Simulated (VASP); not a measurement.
# Tl2Pd (I4/mcm) in VASP: single point with r2SCAN

Aim: the single point of Tl2Pd with r2SCAN.

Program: VASP 6.6.1. These are calculated values, not measurements. Logs are shortened: lines on timing, memory, paths and dates and some standing lists are left out, and cuts for length are marked.

## (1) The cell of the first run

The structure is tetragonal, space group I4/mcm (No. 140). Conventional cell: a = 6.537 Å, b = 6.537 Å, c = 5.577 Å, α = 90.00°, β = 90.00°, γ = 90.00°. Within 3.7 Å of Tl (site symmetry m2m) lie 4 Pd at 2.82 Å and 11 Tl at 2.99 to 3.50 Å. Pd (site symmetry 422) has 2 Pd at 2.79 Å and 8 Tl at 2.82 Å within 3.7 Å.

## (2) Single point, r2SCAN

The input, POSCAR:

```
Tl2Pd
1.0
   -3.2686522232      3.2686522232      2.7886696960
    3.2686522232     -3.2686522232      2.7886696960
    3.2686522232      3.2686522232     -2.7886696960
Tl Pd
4 2
Direct
    0.6618596721      0.1618596721      0.8237193442
    0.1618596721      0.3381403279      0.5000000000
    0.3381403279      0.8381403279      0.1762806558
    0.8381403279      0.6618596721      0.5000000000
    0.2500000000      0.2500000000      0.0000000000
    0.7500000000      0.7500000000      0.0000000000
```

The input, INCAR.step1:

```
SYSTEM = Tl2Pd
ALGO     = Normal         ! electronic algorithm
EDIFF    = 1E-4           ! SCF threshold, eV
ENCUT    = 520            ! plane-wave cutoff, eV
GGA      = PE             ! functional
ISMEAR   = 0              ! smearing method
LASPH    = .True.         ! aspherical terms in the spheres
LCHARG   = .False.        ! write CHGCAR
LREAL    = .False.        ! projectors in reciprocal space
LWAVE    = .True.         ! write WAVECAR
NBANDS   = 45             ! bands
NELM     = 100            ! most SCF steps
PREC     = Accurate       ! precision mode
SIGMA    = 0.1            ! smearing width, eV
```

The input, INCAR.step2:

```
SYSTEM = Tl2Pd
ALGO     = Normal         ! electronic algorithm
EDIFF    = 1E-7           ! SCF threshold, eV
ENCUT    = 520            ! plane-wave cutoff, eV
ISIF     = 2              ! what is computed and relaxed
ISMEAR   = 0              ! smearing method
ISTART   = 1            
LASPH    = .True.         ! aspherical terms in the spheres
LCHARG   = .False.        ! write CHGCAR
LMIXTAU  = .True.       
LREAL    = .False.        ! projectors in reciprocal space
LWAVE    = .False.        ! write WAVECAR
METAGGA  = R2SCAN         ! meta-GGA
NBANDS   = 45             ! bands
NELM     = 100            ! most SCF steps
PREC     = Accurate       ! precision mode
SIGMA    = 0.1            ! smearing width, eV
```

The input, KPOINTS:

```
k-points
0
Gamma
  8 8 8
  0 0 0
```

Potentials or basis: VASP PAW PBE potentials, release 64 (Tl_d, Pd).

On the command line:

```
$ cat potpaw_PBE.64/Tl_d/POTCAR potpaw_PBE.64/Pd/POTCAR > POTCAR
$ cp INCAR.step1 INCAR
$ mpirun -np 1 vasp_std > vasp.out
$ cp INCAR.step2 INCAR
$ mpirun -np 1 vasp_std > vasp.out
```

OUTCAR:

```text
SYSTEM = Tl2Pd
   EDIFF = 1E-7
   ENCUT = 520
   ISIF = 2
   ISMEAR = 0
   ISTART = 1
   LASPH = .True.
   LREAL = .False.
   METAGGA = R2SCAN
   NELM = 100
   PREC = Accurate

 ion  position               nearest neighbor table
   1  0.662  0.162  0.824-   5 2.82   6 2.82   5 2.82   6 2.82   3 2.99   3 3.23   3 3.23   2 3.47
                             4 3.47   4 3.47   2 3.47   4 3.50   2 3.50   2 3.50   4 3.50
   2  0.162  0.338  0.500-   6 2.82   5 2.82   5 2.82   6 2.82   4 2.99   4 3.23   4 3.23   3 3.47
                             1 3.47   3 3.47   1 3.47   3 3.50   1 3.50   1 3.50   3 3.50
   3  0.338  0.838  0.176-   5 2.82   6 2.82   5 2.82   6 2.82   1 2.99   1 3.23   1 3.23   2 3.47
                             4 3.47   4 3.47   2 3.47   4 3.50   2 3.50   2 3.50   4 3.50
   4  0.838  0.662  0.500-   5 2.82   6 2.82   6 2.82   5 2.82   2 2.99   2 3.23   2 3.23   1 3.47
                             1 3.47   3 3.47   3 3.47   3 3.50   1 3.50   1 3.50   3 3.50
   5  0.250  0.250  0.000-   6 2.79   6 2.79   1 2.82   2 2.82   3 2.82   4 2.82   2 2.82   4 2.82
                             1 2.82   3 2.82
   6  0.750  0.750  0.000-   5 2.79   5 2.79   1 2.82   3 2.82   4 2.82   3 2.82   4 2.82   1 2.82
                             2 2.82   2 2.82

  LATTYP: Found a body centered tetragonal cell.
 ALAT       =     6.5373044464
 C/A-ratio  =     0.8531558286

  Lattice vectors:

 A1 = (  -3.2686522232,   3.2686522232,   2.7886696960)
 A2 = (   3.2686522232,  -3.2686522232,   2.7886696960)
 A3 = (   3.2686522232,   3.2686522232,  -2.7886696960)

Analysis of symmetry for initial positions (statically):
=====================================================================
 Subroutine PRICEL returns:
 Original cell was already a primitive cell.

 Routine SETGRP: Setting up the symmetry group for a
 body centered tetragonal supercell.

 Subroutine GETGRP returns: Found 16 space group operations
 (whereof  8 operations were pure point group operations)
 out of a pool of 16 trial point group operations.

The static configuration has the point symmetry C_4h.
 The point group associated with its full space group is D_4h.

Analysis of symmetry for dynamics (positions and initial velocities):
=====================================================================
 Subroutine PRICEL returns:
 Original cell was already a primitive cell.

 Routine SETGRP: Setting up the symmetry group for a
 body centered tetragonal supercell.

 Subroutine GETGRP returns: Found 16 space group operations
 (whereof  8 operations were pure point group operations)
 out of a pool of 16 trial point group operations.

The dynamic configuration has the point symmetry C_4h.
 The point group associated with its full space group is D_4h.

 Subroutine INISYM returns: Found 16 space group operations
 (whereof  8 operations are pure point group operations),
 and found     1 'primitive' translations

----------------------------------------------------------------------------------------

                                     Primitive cell

  volume of cell :     119.1776

  direct lattice vectors                    reciprocal lattice vectors
    -3.268652223  3.268652223  2.788669696     0.000000000  0.152968247  0.179296960
     3.268652223 -3.268652223  2.788669696     0.152968247  0.000000000  0.179296960
     3.268652223  3.268652223 -2.788669696     0.152968247  0.152968247  0.000000000

  length of vectors
     5.398597354  5.398597354  5.398597354     0.235683441  0.235683441  0.216329769

  position of ions in fractional coordinates (direct lattice)
     0.661859672  0.161859672  0.823719344
     0.161859672  0.338140328  0.500000000
     0.338140328  0.838140328  0.176280656
     0.838140328  0.661859672  0.500000000
     0.250000000  0.250000000  0.000000000
     0.750000000  0.750000000  0.000000000

  ion indices of the primitive-cell ions
   primitive index   ion index
                 1           1
                 2           2
                 3           3
                 4           4
                 5           5
                 6           6

----------------------------------------------------------------------------------------

 KPOINTS: k-points

Automatic generation of k-mesh.
 Grid dimensions read from file:
 generate k-points for:    8    8    8

 Generating k-lattice:

  Cartesian coordinates                     Fractional coordinates (reciprocal lattice)
     0.000000000  0.019121031  0.022412120     0.125000000  0.000000000 -0.000000000
     0.019121031  0.000000000  0.022412120     0.000000000  0.125000000 -0.000000000
     0.019121031  0.019121031  0.000000000     0.000000000  0.000000000  0.125000000

  Length of vectors
     0.029460430  0.029460430  0.027041221

  Shift w.r.t. Gamma in fractional coordinates (k-lattice)
     0.000000000  0.000000000  0.000000000

 Subroutine IBZKPT returns following result:
 ===========================================

 Found     59 irreducible k-points:

 Following reciprocal coordinates:
            Coordinates               Weight
  0.000000  0.000000  0.000000      1.000000
  0.125000  0.000000  0.000000      8.000000
  0.250000  0.000000  0.000000      8.000000
  0.375000  0.000000  0.000000      8.000000
  0.500000  0.000000  0.000000      4.000000
  0.125000  0.125000  0.000000      8.000000
[... 16 lines left out ...]
  0.250000  0.125000  0.125000     16.000000
  0.375000  0.125000  0.125000      8.000000
 [... further k-points ...]
   k-points           NKPTS =     59   k-points in BZ     NKDIM =     59   number of bands    NBANDS=     45
   number of dos      NEDOS =    301   number of ions     NIONS =      6
   total plane-waves  NPLWV =  64000
   dimension x,y,z NGX =    40 NGY =   40 NGZ =   40
   dimension x,y,z NGXF=    80 NGYF=   80 NGZF=   80
   ions per type =               4   2
   NGX,Y,Z   is equivalent  to a cutoff of  12.32, 12.32, 12.32 a.u.
   NGXF,Y,Z  is equivalent  to a cutoff of  24.64, 24.64, 24.64 a.u.
 SYSTEM =  Tl2Pd
   PREC   = accura    normal or accurate (medium, high low for compatibility)
   ISTART =      1    job   : 0-new  1-cont  2-samecut
   ICHARG =      0    charge: 1-file 2-atom 10-const
   ISPIN  =      1    spin polarized calculation?
   LNONCOLLINEAR =      F non collinear calculations
   LSORBIT =      F    spin-orbit coupling
   LASPH  =      T    aspherical Exc in radial PAW
   ENCUT  =  520.0 eV  38.22 Ry    6.18 a.u.  10.04 10.04 10.04*2*pi/ulx,y,z
   NELM   =    100;   NELMIN=  2; NELMDL=  0     # of ELM steps
   EDIFF  = 0.1E-06   stopping-criterion for ELM
   LREAL  =      F    real-space projection
   EDIFFG = 0.1E-05   stopping-criterion for IOM
   NSW    =      0    number of steps for IOM
   IBRION =     -1    ionic relax: 0-MD 1-quasi-New 2-CG
   NFREE  =      0    steps in history (QN), initial steepest desc. (CG)
   ISIF   =      2    stress and relaxation
   ISYM   =      2    0-nonsym 1-usesym 2-fastsym
   POTIM  = 0.5000    time-step for ionic-motion
   TEBEG  =    0.0;   TEEND  =   0.0 temperature during run
   PSTRESS=    0.0 pullay stress
   NELECT =      72.0000    total number of electrons
   NUPDOWN=      -1.0000    fix difference up-down
   EMIN   =  10.00;   EMAX   =-10.00  energy-range for DOS
   EFERMI =   0.00;   METHOD = LEGACY
   ISMEAR =     0;   SIGMA  =   0.10  broadening in eV -4-tet -1-fermi 0-gaus
   EFERMI_NEDOS =   21; number of points for ismear=-14 and -15
   IALGO  =     38    algorithm
   IMIX   =      4    mixing-type and parameters
     AMIX     =   0.40;   BMIX     =  1.00
     AMIX_MAG =   1.60;   BMIX_MAG =  1.00
  volume/ion in A,a.u.               =      19.86       134.04
  Fermi-wavevector in a.u.,A,eV,Ry     =   1.383951  2.615289 26.059530  1.915321
  Thomas-Fermi vector in A             =   2.508501
   LORBIT       =      0    0 simple, 1 ext, 2 COOP (PROOUT), +10 PAW based schemes
   METAGGA = R2SCAN    functional components
   LHFCALC =     F    Hartree Fock is set to
   AEXX    =    0.0000 exact exchange contribution
   IVDW    =     0    specifies the selected vdW correction
   LEPSILON=     F    determine dielectric tensor
   LRPA    =     F    only Hartree local field effects (RPA)
 non-spin polarized calculation
 Gauss-broadening in eV      SIGMA  =   0.10
  energy-cutoff  :      520.00
  volume of cell :      119.18
 maximum number of plane-waves:      3238
   NGX = 21   NGY = 21   NGZ = 21

 number of electron      71.9999994 magnetization

 Free energy of the ion-electron system (eV)
  ---------------------------------------------------
  ext. energy  EPLUGINS =         0.00000000
  ---------------------------------------------------
  free energy    TOTEN  =      -259.06482467 eV

  energy without entropy =     -259.05719179  energy(sigma->0) =     -259.06100823

 E-fermi :   9.6083     XC(G=0): -12.7248

 val. band max:        9.6016776629   @ k =  -0.2500   0.2500   0.2500
 cond. band min:       9.6175796539   @ k =  -0.3750   0.3750   0.1250
 fundamental gap:      0.0159019910
 Fermi energy:         9.6083441318

 k-point     1 :       0.0000    0.0000    0.0000
  band No.  band energies     occupation
      1      -3.1821      2.00000
      2      -3.0804      2.00000
      3      -3.0236      2.00000
      4      -3.0236      2.00000
      5      -2.9665      2.00000
      6      -2.9192      2.00000
[... 37 lines left out ...]
     44      17.2356      0.00000
     45      17.3197      0.00000

 k-point     2 :       0.1250    0.0000    0.0000
  band No.  band energies     occupation
      1      -3.1462      2.00000
      2      -3.1330      2.00000
      3      -3.0644      2.00000
      4      -3.0312      2.00000
      5      -2.9646      2.00000
      6      -2.9137      2.00000
[... 37 lines left out ...]
     44      15.7871      0.00000
     45      17.3509      0.00000

 k-point     3 :       0.2500    0.0000    0.0000
  band No.  band energies     occupation
      1      -3.1723      2.00000
      2      -3.1669      2.00000
      3      -3.0839      2.00000
      4      -3.0248      2.00000
      5      -2.9317      2.00000
      6      -2.8952      2.00000
[... 37 lines left out ...]
     44      16.8435      0.00000
     45      16.8444      0.00000

 k-point     4 :       0.3750    0.0000    0.0000
  band No.  band energies     occupation
      1      -3.1984      2.00000
      2      -3.1702      2.00000
      3      -3.1244      2.00000
      4      -3.0214      2.00000
      5      -2.9077      2.00000
      6      -2.8855      2.00000
[... 901 lines left out ...]
     44      15.6346      0.00000
     45      17.0930      0.00000

 k-point    23 :       0.2500    0.1250    0.1250
  band No.  band energies     occupation
      1      -3.2040      2.00000
      2      -3.1678      2.00000
      3      -3.1070      2.00000
      4      -3.0405      2.00000
      5      -2.9722      2.00000
      6      -2.9117      2.00000
[... 37 lines left out ...]
     44      16.1392      0.00000
     45      16.4513      0.00000

 k-point    24 :       0.3750    0.1250    0.1250
  band No.  band energies     occupation
      1      -3.1603      2.00000
      2      -3.1603      2.00000
      3      -3.1174      2.00000
      4      -3.1174      2.00000
      5      -2.9689      2.00000
      6      -2.9689      2.00000
[... 37 lines left out ...]
     44      15.9974      0.00000
     45      16.2459      0.00000

 [... further k-points ...]

------------------------ aborting loop because EDIFF is reached ----------------------------------------

  FORCE on cell =-STRESS in cart. coord.  units (eV):
  Direction    XX          YY          ZZ          XY          YZ          ZX
  --------------------------------------------------------------------------------------
  -------------------------------------------------------------------------------------
  Total        9.2428731      9.2428731      9.1466177      0.0000000      0.0000000      0.0000000
  in kB      124.2576322    124.2576322    122.9636123      0.0000000      0.0000000      0.0000000
  external PRESSURE =     123.8262923 kB  Pullay stress =       0.0000000 kB

 VOLUME and BASIS-vectors are now :
 -----------------------------------------------------------------------------
  energy-cutoff  :      520.00
  volume of cell :      119.18
      direct lattice vectors                 reciprocal lattice vectors
    -3.268652223  3.268652223  2.788669696     0.000000000  0.152968247  0.179296960
     3.268652223 -3.268652223  2.788669696     0.152968247  0.000000000  0.179296960
     3.268652223  3.268652223 -2.788669696     0.152968247  0.152968247  0.000000000

 POSITION                                       TOTAL-FORCE (eV/Angst)
 -----------------------------------------------------------------------------------
      1.05813      4.32678      0.00000        -0.010347     -0.010347      0.000000
      2.21053      1.05813      0.00000         0.010347     -0.010347     -0.000000
      2.21053     -1.05813      2.78867         0.010347      0.010347     -0.000000
      1.05813      2.21053      2.78867        -0.010347      0.010347      0.000000
      0.00000      0.00000      1.39433        -0.000000      0.000000     -0.000000
      0.00000      0.00000      4.18300         0.000000      0.000000     -0.000000
 -----------------------------------------------------------------------------------
    total drift:                               -0.000000     -0.000000      0.000000

  FREE ENERGIE OF THE ION-ELECTRON SYSTEM (eV)
  ---------------------------------------------------
  free  energy   TOTEN  =      -259.0648246650 eV

  energy  without entropy=     -259.0571917870  energy(sigma->0) =     -259.06100823
```

It took 13 min on 1 thread of Intel Xeon Platinum 8488C (Sapphire Rapids), shared host; peak memory 0.43 GiB.

Results:

| Item | Value |
| --- | --- |
| Free energy | -259.0648 eV |
| Pressure | 12.4 GPa |
| Largest force | 0.015 eV/Å |
| Band gap on the k mesh | zero (bands 36 and 37 overlap by 1.98 eV) |

Forces in eV/Å, atoms in the order of the input:
```
Tl  -0.010 -0.010  0.000
Tl   0.010 -0.010  0.000
Tl   0.010  0.010  0.000
Tl  -0.010  0.010  0.000
Pd   0.000  0.000  0.000
Pd   0.000  0.000  0.000
```

Stress tensor (GPa, compression positive):
```
12.43  0.00  0.00
 0.00 12.43  0.00
 0.00  0.00 12.30
```

Levels at points of the mesh, in eV from the Fermi level:
```
           k point  band 34  band 35  band 36  band 37  band 38  band 39
(0.00, 0.00, 0.00)    -1.79    -0.42    -0.22    -0.22    -0.01     0.91
(0.50, 0.00, 0.00)    -1.98    -1.49    -1.49     1.66     1.66     3.41
(0.50, 0.50, 0.00)    -1.97    -1.95    -0.18    -0.04     1.35     1.82
(0.50, 0.50, 0.50)    -2.27    -2.10    -0.14     1.58     3.80     4.75
```

Caveat: the cell stands under pressure; the PAW data sets were made with another functional, which shifts forces and pressure a little; spin-orbit coupling is left out, which moves the levels of the heavy elements.
